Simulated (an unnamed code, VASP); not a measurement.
# Cross-check of Si3Ru4 (Pnma) between VASP and the unnamed code

Wanted: the spread between two codes on one cell, functional and k mesh. Of the first pair: The structure shown is the start of the unnamed-code relaxation below; VASP solves that cell, so the two are compared at the walk's first step.

Program: the unnamed code. Level of theory: plane waves, with VASP 6.6.1 beside it; PBEsol. Results are calculated unless marked as measured.

### 1. Set-up

It takes space group Pnma (No. 62, orthorhombic). The conventional cell has a = 5.184 Å, b = 4.013 Å, c = 17.134 Å, α = 90.00°, β = 90.00°, γ = 90.00°. Nearest to Si lie 8 Ru at 2.40 to 2.61 Å. Nearest to Si lie 8 Ru at 2.44 to 2.71 Å. Si has 9 Ru at 2.45 to 2.81 Å nearest. Nearest to Ru lie 5 Si at 2.41 to 2.78 Å and 5 Ru at 2.64 to 2.82 Å. Nearest to Ru lie 7 Si at 2.51 to 2.61 Å. Nearest to Ru lie 7 Si at 2.44 to 2.71 Å. Farther neighbours are not listed.

### 2. The unnamed code: relaxation, PBEsol

The unnamed code runs on its PAW soft_1 files.

The two programs are compared at the cell with which this relaxation starts, whose forces are those of its first step.

The input, input.yaml:

```yaml
crystal:
  lattice:
    - [5.1835339, 0.0, 0.0]
    - [0.0, 4.0132982, 0.0]
    - [0.0, 0.0, 17.1344298]
  atoms:
    - { symbol: Si, position: [0.49482646, 0.75, 0.10345985] }
    - { symbol: Si, position: [0.50517354, 0.25, 0.89654015] }
    - { symbol: Si, position: [0.99482646, 0.75, 0.39654015] }
    - { symbol: Si, position: [0.00517354, 0.25, 0.60345985] }
    - { symbol: Si, position: [0.34914763, 0.75, 0.53368554] }
    - { symbol: Si, position: [0.65085237, 0.25, 0.46631446] }
    - { symbol: Si, position: [0.84914763, 0.75, 0.96631446] }
    - { symbol: Si, position: [0.15085237, 0.25, 0.03368554] }
    - { symbol: Si, position: [0.12378122, 0.75, 0.81028272] }
    - { symbol: Si, position: [0.87621878, 0.25, 0.18971728] }
    - { symbol: Si, position: [0.62378122, 0.75, 0.68971728] }
    - { symbol: Si, position: [0.37621878, 0.25, 0.31028272] }
    - { symbol: Ru, position: [0.15398287, 0.75, 0.2641476] }
    - { symbol: Ru, position: [0.84601713, 0.25, 0.7358524] }
    - { symbol: Ru, position: [0.65398287, 0.75, 0.2358524] }
    - { symbol: Ru, position: [0.34601713, 0.25, 0.7641476] }
    - { symbol: Ru, position: [0.49099126, 0.75, 0.39325614] }
    - { symbol: Ru, position: [0.50900874, 0.25, 0.60674386] }
    - { symbol: Ru, position: [0.99099126, 0.75, 0.10674386] }
    - { symbol: Ru, position: [0.00900874, 0.25, 0.89325614] }
    - { symbol: Ru, position: [0.32657501, 0.75, 0.97037888] }
    - { symbol: Ru, position: [0.67342499, 0.25, 0.02962112] }
    - { symbol: Ru, position: [0.82657501, 0.75, 0.52962112] }
    - { symbol: Ru, position: [0.17342499, 0.25, 0.47037888] }
    - { symbol: Ru, position: [0.1588461, 0.75, 0.664068] }
    - { symbol: Ru, position: [0.8411539, 0.25, 0.335932] }
    - { symbol: Ru, position: [0.6588461, 0.75, 0.835932] }
    - { symbol: Ru, position: [0.3411539, 0.25, 0.164068] }
basis:
  ecutwfc: 420
  xc_grid: 2
hamiltonian:
  xc: pbesol
  pseudopotentials: { kind: paw, paw: { folder: soft_1 }, xc_functional: pbe }
kpoints:
  mp_grid: { grid: [8, 10, 3] }
scf:
  occupations: { method: fermi_dirac, width: 0.05 }
  max_iter: 150
output:
  forces: true
  stress: true
relax:
  f_tol: 0.01
  max_steps: 60
  cell: {}
checkpoint:
  write: "../pbesol.run"
  compress: false
  write_wavefunctions: false
  write_every: 100000
```

The run is started by

```bash
> dft run input.yaml --threads 4 --pin off --max-ram 6594MiB --backend cpu --events-out ev --progress --plain --runs-dir out
```

Numbers of over 12 decimals in the logs are rounded to 6 here.

What it wrote:

```text
Engine: dft, aarch64-unknown-linux-gnu
Pseudopotentials: kind: paw
Pseudopotential: Si, paw, valence charge 4, recommended cutoff 420 eV (normal), soft_1/Si.paw
Pseudopotential: Ru, paw, valence charge 16, recommended cutoff 420 eV (normal), soft_1/Ru.paw
Functional definition: PBEsol
  exchange = pbesol_x
  correlation = pbesol_c
Crystal: 28 atoms, lattice volume = 356.449 Å³
Basis set: ecut = 420 eV, 6929 PW (Γ), exchange–correlation on 72×54×240 points (8 copies of the dense FFT grid, shifted against one another)
Bands: 183, of which v1, the nominal top of the filled ones, is band 152 counted from 1 (151 counted from 0)
Symmetry: 8 space group operations
Space group: Pnma (ITA 62), of the structure as read, at distance tolerance 7.1e-5 Å
k-points: 60 of 240
Non-local potential: Si, projectors of the file, l = 0: 2, l = 1: 2, l = 2: 1
Non-local potential: Ru, projectors of the file, l = 0: 3, l = 1: 2, l = 2: 2, l = 3: 1
PAW form: soft (Blöchl's): semilocal exchange-correlation on the pseudo side does not see the compensation charge
PAW frozen core: Si, regenerated for the run's functional, and the local potential with it (the file was generated under x = pbe(κ = 0.804, μ = 0.219515), c = pbe(β = 0.066725))
PAW frozen core: Ru, regenerated for the run's functional, and the local potential with it (the file was generated under x = pbe(κ = 0.804, μ = 0.219515), c = pbe(β = 0.066725))
PAW one-centre angular grid: Si, 110 points (default); XC on 64 Gauss nodes
PAW one-centre angular grid: Ru, 590 points (default); XC on 64 Gauss nodes
Initial density: superposition of atomic densities (chi_scale 0.1, normalization cell, long waves kept (reshape's long-wave potential 0.09 eV rms))
Initial wavefunctions: pseudopotential atomic-orbital guess
Functional: x = pbesol(κ = 0.804, μ = 0.123457), c = pbesol(β = 0.046)
SCF iter   1: F=—  HF=-100555.339612 eV  |F-HF|=—  |Δ(HF+E_count)|=         —  Δρ=1.25e-1  dr2=7.46e1  ethr=3.10e-3  ⟨swp⟩=5.8  Hψ=42053  notcnv=0  defer=345
preconditioner: auto → Kerker (q_TF=auto, 2.657 Å⁻¹)  [metal: Δε(μ)=0.010 eV  Ē_g=6.784 eV  σ=0.050 eV  W_gap=0.05  n_scr=108 (ndim 8)  ℏωp=26.1 eV  f_vac=0.000  D(μ)=11.81/eV (n_scr^D=86)]
SCF iter   2: F=—  HF=-100542.196544 eV  |F-HF|=—  |Δ(HF+E_count)|=    1.31e1  Δρ=5.47e-2  dr2=1.44e1  ethr=3.10e-3  ⟨swp⟩=2.2  Hψ=20456  notcnv=0  defer=1024
SCF iter   3: F=—  HF=-100539.441158 eV  |F-HF|=—  |Δ(HF+E_count)|=    2.76e0  Δρ=9.80e-3  dr2=3.96e-1  ethr=3.10e-3  ⟨swp⟩=2.6  Hψ=15931  notcnv=0  defer=1024
SCF iter   4: F=—  HF=-100539.396910 eV  |F-HF|=—  |Δ(HF+E_count)|=   4.42e-2  Δρ=1.47e-3  dr2=3.36e-2  ethr=1.30e-4  ⟨swp⟩=2.8  Hψ=19278  notcnv=0  defer=974
SCF iter   5: F=—  HF=-100539.393357 eV  |F-HF|=—  |Δ(HF+E_count)|=   3.55e-3  Δρ=4.07e-4  dr2=2.27e-3  ethr=1.11e-5  ⟨swp⟩=2.1  Hψ=13660  notcnv=0  defer=974
SCF iter   6: F=—  HF=-100539.393061 eV  |F-HF|=—  |Δ(HF+E_count)|=   2.96e-4  Δρ=1.37e-4  dr2=4.30e-4  ethr=7.47e-7  ⟨swp⟩=2.0  Hψ=13981  notcnv=0  defer=974
SCF iter   7: F=—  HF=-100539.393020 eV  |F-HF|=—  |Δ(HF+E_count)|=   4.13e-5  Δρ=3.52e-5  dr2=7.84e-6  ethr=1.42e-7  ⟨swp⟩=1.7  Hψ=10333  notcnv=0  defer=974
SCF iter   8: F=—  HF=-100539.393456 eV  |F-HF|=—  |Δ(HF+E_count)|=   4.36e-4  Δρ=7.46e-6  dr2=3.42e-7  ethr=2.58e-9  ⟨swp⟩=2.1  Hψ=15430  notcnv=0  defer=974
SCF iter   9: F=-100539.393456 eV  HF=-100539.393456 eV  |F-HF|=7.87e-9  |Δ(HF+E_count)|=   4.17e-8  Δρ=1.81e-6  dr2=1.20e-8  ethr=3.29e-11  ⟨swp⟩=3.9  Hψ=31291  notcnv=0
SCF 1 converged in 9 iterations: F = -100539.393456 eV  dr2 = 1.20e-8
  greatest PAW one-centre occupation: 1.000 electrons in one spin orbital (limit 2), on the Ru atom at site 27 (counted from 0), in its partial waves of l = 0
relax step   1: F+E_penalty+E_count = -100539.39345584 eV  Δ(F+E_penalty+E_count) = +0.000e0 eV  max|allowed force component| = 6.448e-2 eV/Å  Δτ_max = 0.0000 Å  P = -2.472 GPa  Ω = 356.449 Å³  (9 SCF iters, dr2 threshold 1.00e-7 eV, accepted)
[...]
relax step   6: F+E_penalty+E_count = -100539.42817745 eV  Δ(F+E_penalty+E_count) = -6.351e-4 eV  max|allowed force component| = 4.849e-3 eV/Å  Δτ_max = 0.0096 Å  P = +0.002 GPa  Ω = 352.930 Å³  energy of the carried Pulay correction = +3.896e-3 eV  (6 SCF iters, dr2 threshold 1.97e-8 eV, accepted)
[...]
relax step   7: F+E_penalty+E_count = -100539.42440032 eV  Δ(F+E_penalty+E_count) = +3.777e-3 eV  max|allowed force component| = 4.856e-3 eV/Å  Δτ_max = 0.0000 Å  P = -0.003 GPa  Ω = 352.930 Å³  stress off target by 1.57e-2 GPa  SCF on the basis re-selected at this cell (its energy is not comparable with the rows above)  (8 SCF iters)
basis re-selected at this cell: Δ(F+E_penalty+E_count) = +3.777e-3 eV, ΔP = -0.006 GPa vs the last step (what re-selecting the basis moved, of the pressure what is left beyond the Pulay correction that the steps carried, after the strain that the cell walked since its last selection, with what the two solves' SCF thresholds leave and, on support functions, any second-order correction that the steps lacked; it is no m [...]
SCF converged after 8 iterations
Free energy (F): -100539.424400 eV
Harris-Foulkes:  -100539.424400 eV  (|F-HF|=2.91e-11)
Internal energy: -100539.324329 eV  (E = F + TS)
E sigma→0 (E₀):  -100539.374364 eV
Entropy (-TS):   -0.100072 eV (-3.574 meV/atom)
Fermi energy:    19.480730 eV
--- Per-component energies (eV) ---
  E_band       = -1170.461682
  E_kinetic    = 7966.719158
  E_local      = -26044.844473  (includes V_loc(G=0)·N_el)
  E_nonlocal   = 6920.044793
  E_hartree    = 9345.959717
  E_xc         = -3418.338777
  E_vxc        = -4061.714101  (∫ρ·V_xc dr)
  E_paw        = -61035.215901  (= ΣΔE_a)
  E_vpaw       = -4642.597492  (= ΣTr[D̂ρ^β])
  E_aug_tail   = 0.010997  (compensation charges beyond the density's cutoff)
  E_ewald      = -34278.091317
  E_core_change = 4.431475  (= ΣΔE_core)
  E_smearing   = -0.100072  (= −TS)
  E_closure    = -0.000000  (closes the sum)
  Σ components = -100539.424400   (vs F -100539.424400, Δ=0.00e0)
--- Forces (eV/Å), atoms counted from 1 ---
  atom   1  Si     0.00155823    -0.00000000     0.00485562
  atom   2  Si    -0.00155823     0.00000000    -0.00485562
  atom   3  Si     0.00155823    -0.00000000    -0.00485562
  atom   4  Si    -0.00155823     0.00000000     0.00485562
  atom   5  Si     0.00079009    -0.00000000    -0.00034671
  atom   6  Si    -0.00079009     0.00000000     0.00034671
  atom   7  Si     0.00079009    -0.00000000     0.00034671
  atom   8  Si    -0.00079009     0.00000000    -0.00034671
  atom   9  Si     0.00174710    -0.00000000    -0.00078157
  atom  10  Si    -0.00174710     0.00000000     0.00078157
  atom  11  Si     0.00174710    -0.00000000     0.00078157
  atom  12  Si    -0.00174710     0.00000000    -0.00078157
  atom  13  Ru    -0.00061588     0.00000000     0.00084444
  atom  14  Ru     0.00061588    -0.00000000    -0.00084444
  atom  15  Ru    -0.00061588     0.00000000    -0.00084444
  atom  16  Ru     0.00061588    -0.00000000     0.00084444
  atom  17  Ru    -0.00187648     0.00000000     0.00233216
  atom  18  Ru     0.00187648    -0.00000000    -0.00233216
  atom  19  Ru    -0.00187648     0.00000000    -0.00233216
  atom  20  Ru     0.00187648    -0.00000000     0.00233216
  atom  21  Ru    -0.00041065    -0.00000000    -0.00395536
  atom  22  Ru     0.00041065     0.00000000     0.00395536
  atom  23  Ru    -0.00041065    -0.00000000     0.00395536
  atom  24  Ru     0.00041065     0.00000000    -0.00395536
  atom  25  Ru    -0.00235603    -0.00000000    -0.00140062
  atom  26  Ru     0.00235603     0.00000000     0.00140062
  atom  27  Ru    -0.00235603    -0.00000000     0.00140062
  atom  28  Ru     0.00235603     0.00000000    -0.00140062
  max |Σ_I F_I| component: 1.45e-17 eV/Å
--- Stress (GPa, compression-positive) ---
       -0.015703       0.000000       0.000000
        0.000000       0.002043       0.000000
        0.000000       0.000000       0.003582
  P = ⅓ Tr σ = -0.0034 GPa (-0.034 kbar)
--- Relaxed structure (6 steps of the walk, 5 accepted, 1 SCFs on fresh bases) ---
  F+E_penalty+E_count = -100539.42440032 eV   max|allowed force component| = 4.856e-3 eV/Å   (the final SCF, on the basis selected at the relaxed cell)
  cell:  # Å, volume = 352.9301 Å³
    - [5.154979, 0.0, 0.0]
    - [0.0, 4.007528, 0.0]
    - [0.0, 0.0, 17.083830]
  atoms:
    - { symbol: Si, position: [0.495566, 0.750000, 0.103646] }
    - { symbol: Si, position: [0.504434, 0.250000, 0.896354] }
    - { symbol: Si, position: [0.995566, 0.750000, 0.396354] }
    - { symbol: Si, position: [0.00443427, 0.250000, 0.603646] }
    - { symbol: Si, position: [0.347533, 0.750000, 0.533994] }
    - { symbol: Si, position: [0.652467, 0.250000, 0.466006] }
    - { symbol: Si, position: [0.847533, 0.750000, 0.966006] }
    - { symbol: Si, position: [0.152467, 0.250000, 0.033994] }
    - { symbol: Si, position: [0.127408, 0.750000, 0.810813] }
    - { symbol: Si, position: [0.872592, 0.250000, 0.189187] }
    - { symbol: Si, position: [0.627408, 0.750000, 0.689187] }
    - { symbol: Si, position: [0.372592, 0.250000, 0.310813] }
    - { symbol: Ru, position: [0.153486, 0.750000, 0.263926] }
    - { symbol: Ru, position: [0.846514, 0.250000, 0.736074] }
    - { symbol: Ru, position: [0.653486, 0.750000, 0.236074] }
    - { symbol: Ru, position: [0.346514, 0.250000, 0.763926] }
    - { symbol: Ru, position: [0.491145, 0.750000, 0.393107] }
    - { symbol: Ru, position: [0.508855, 0.250000, 0.606893] }
    - { symbol: Ru, position: [0.991145, 0.750000, 0.106893] }
    - { symbol: Ru, position: [0.00885471, 0.250000, 0.893107] }
    - { symbol: Ru, position: [0.326805, 0.750000, 0.970161] }
    - { symbol: Ru, position: [0.673195, 0.250000, 0.029839] }
    - { symbol: Ru, position: [0.826805, 0.750000, 0.529839] }
    - { symbol: Ru, position: [0.173195, 0.250000, 0.470161] }
    - { symbol: Ru, position: [0.159456, 0.750000, 0.664541] }
    - { symbol: Ru, position: [0.840544, 0.250000, 0.335459] }
    - { symbol: Ru, position: [0.659456, 0.750000, 0.835459] }
    - { symbol: Ru, position: [0.340544, 0.250000, 0.164541] }
```

Elapsed: 7.7 min, on 4 threads of Arm Neoverse V1, shared host; peak memory 3.3 GiB.

Reading the cycles: dr2 is the Hartree energy of the density residual (eV), the measure of convergence; HF is the Harris–Foulkes estimate of the energy, which meets the free energy F at convergence.

[end of part 1 of 3]

[Lines on the potential files, build, host, timing and source positions are cut from VASP's logs without a mark.]

[Logs are printed without paths, hosts, clocks, repeated set-up lines and the standing remarks that a program may print on its own settings, such as how far it seeks lower states.]

[Hosts, paths, dates, database ids (printed as entryN), source tags and the programs' standing remarks are cut or masked in the printed files.]

[VASP runs that did not converge can be left out without a line of their own.]
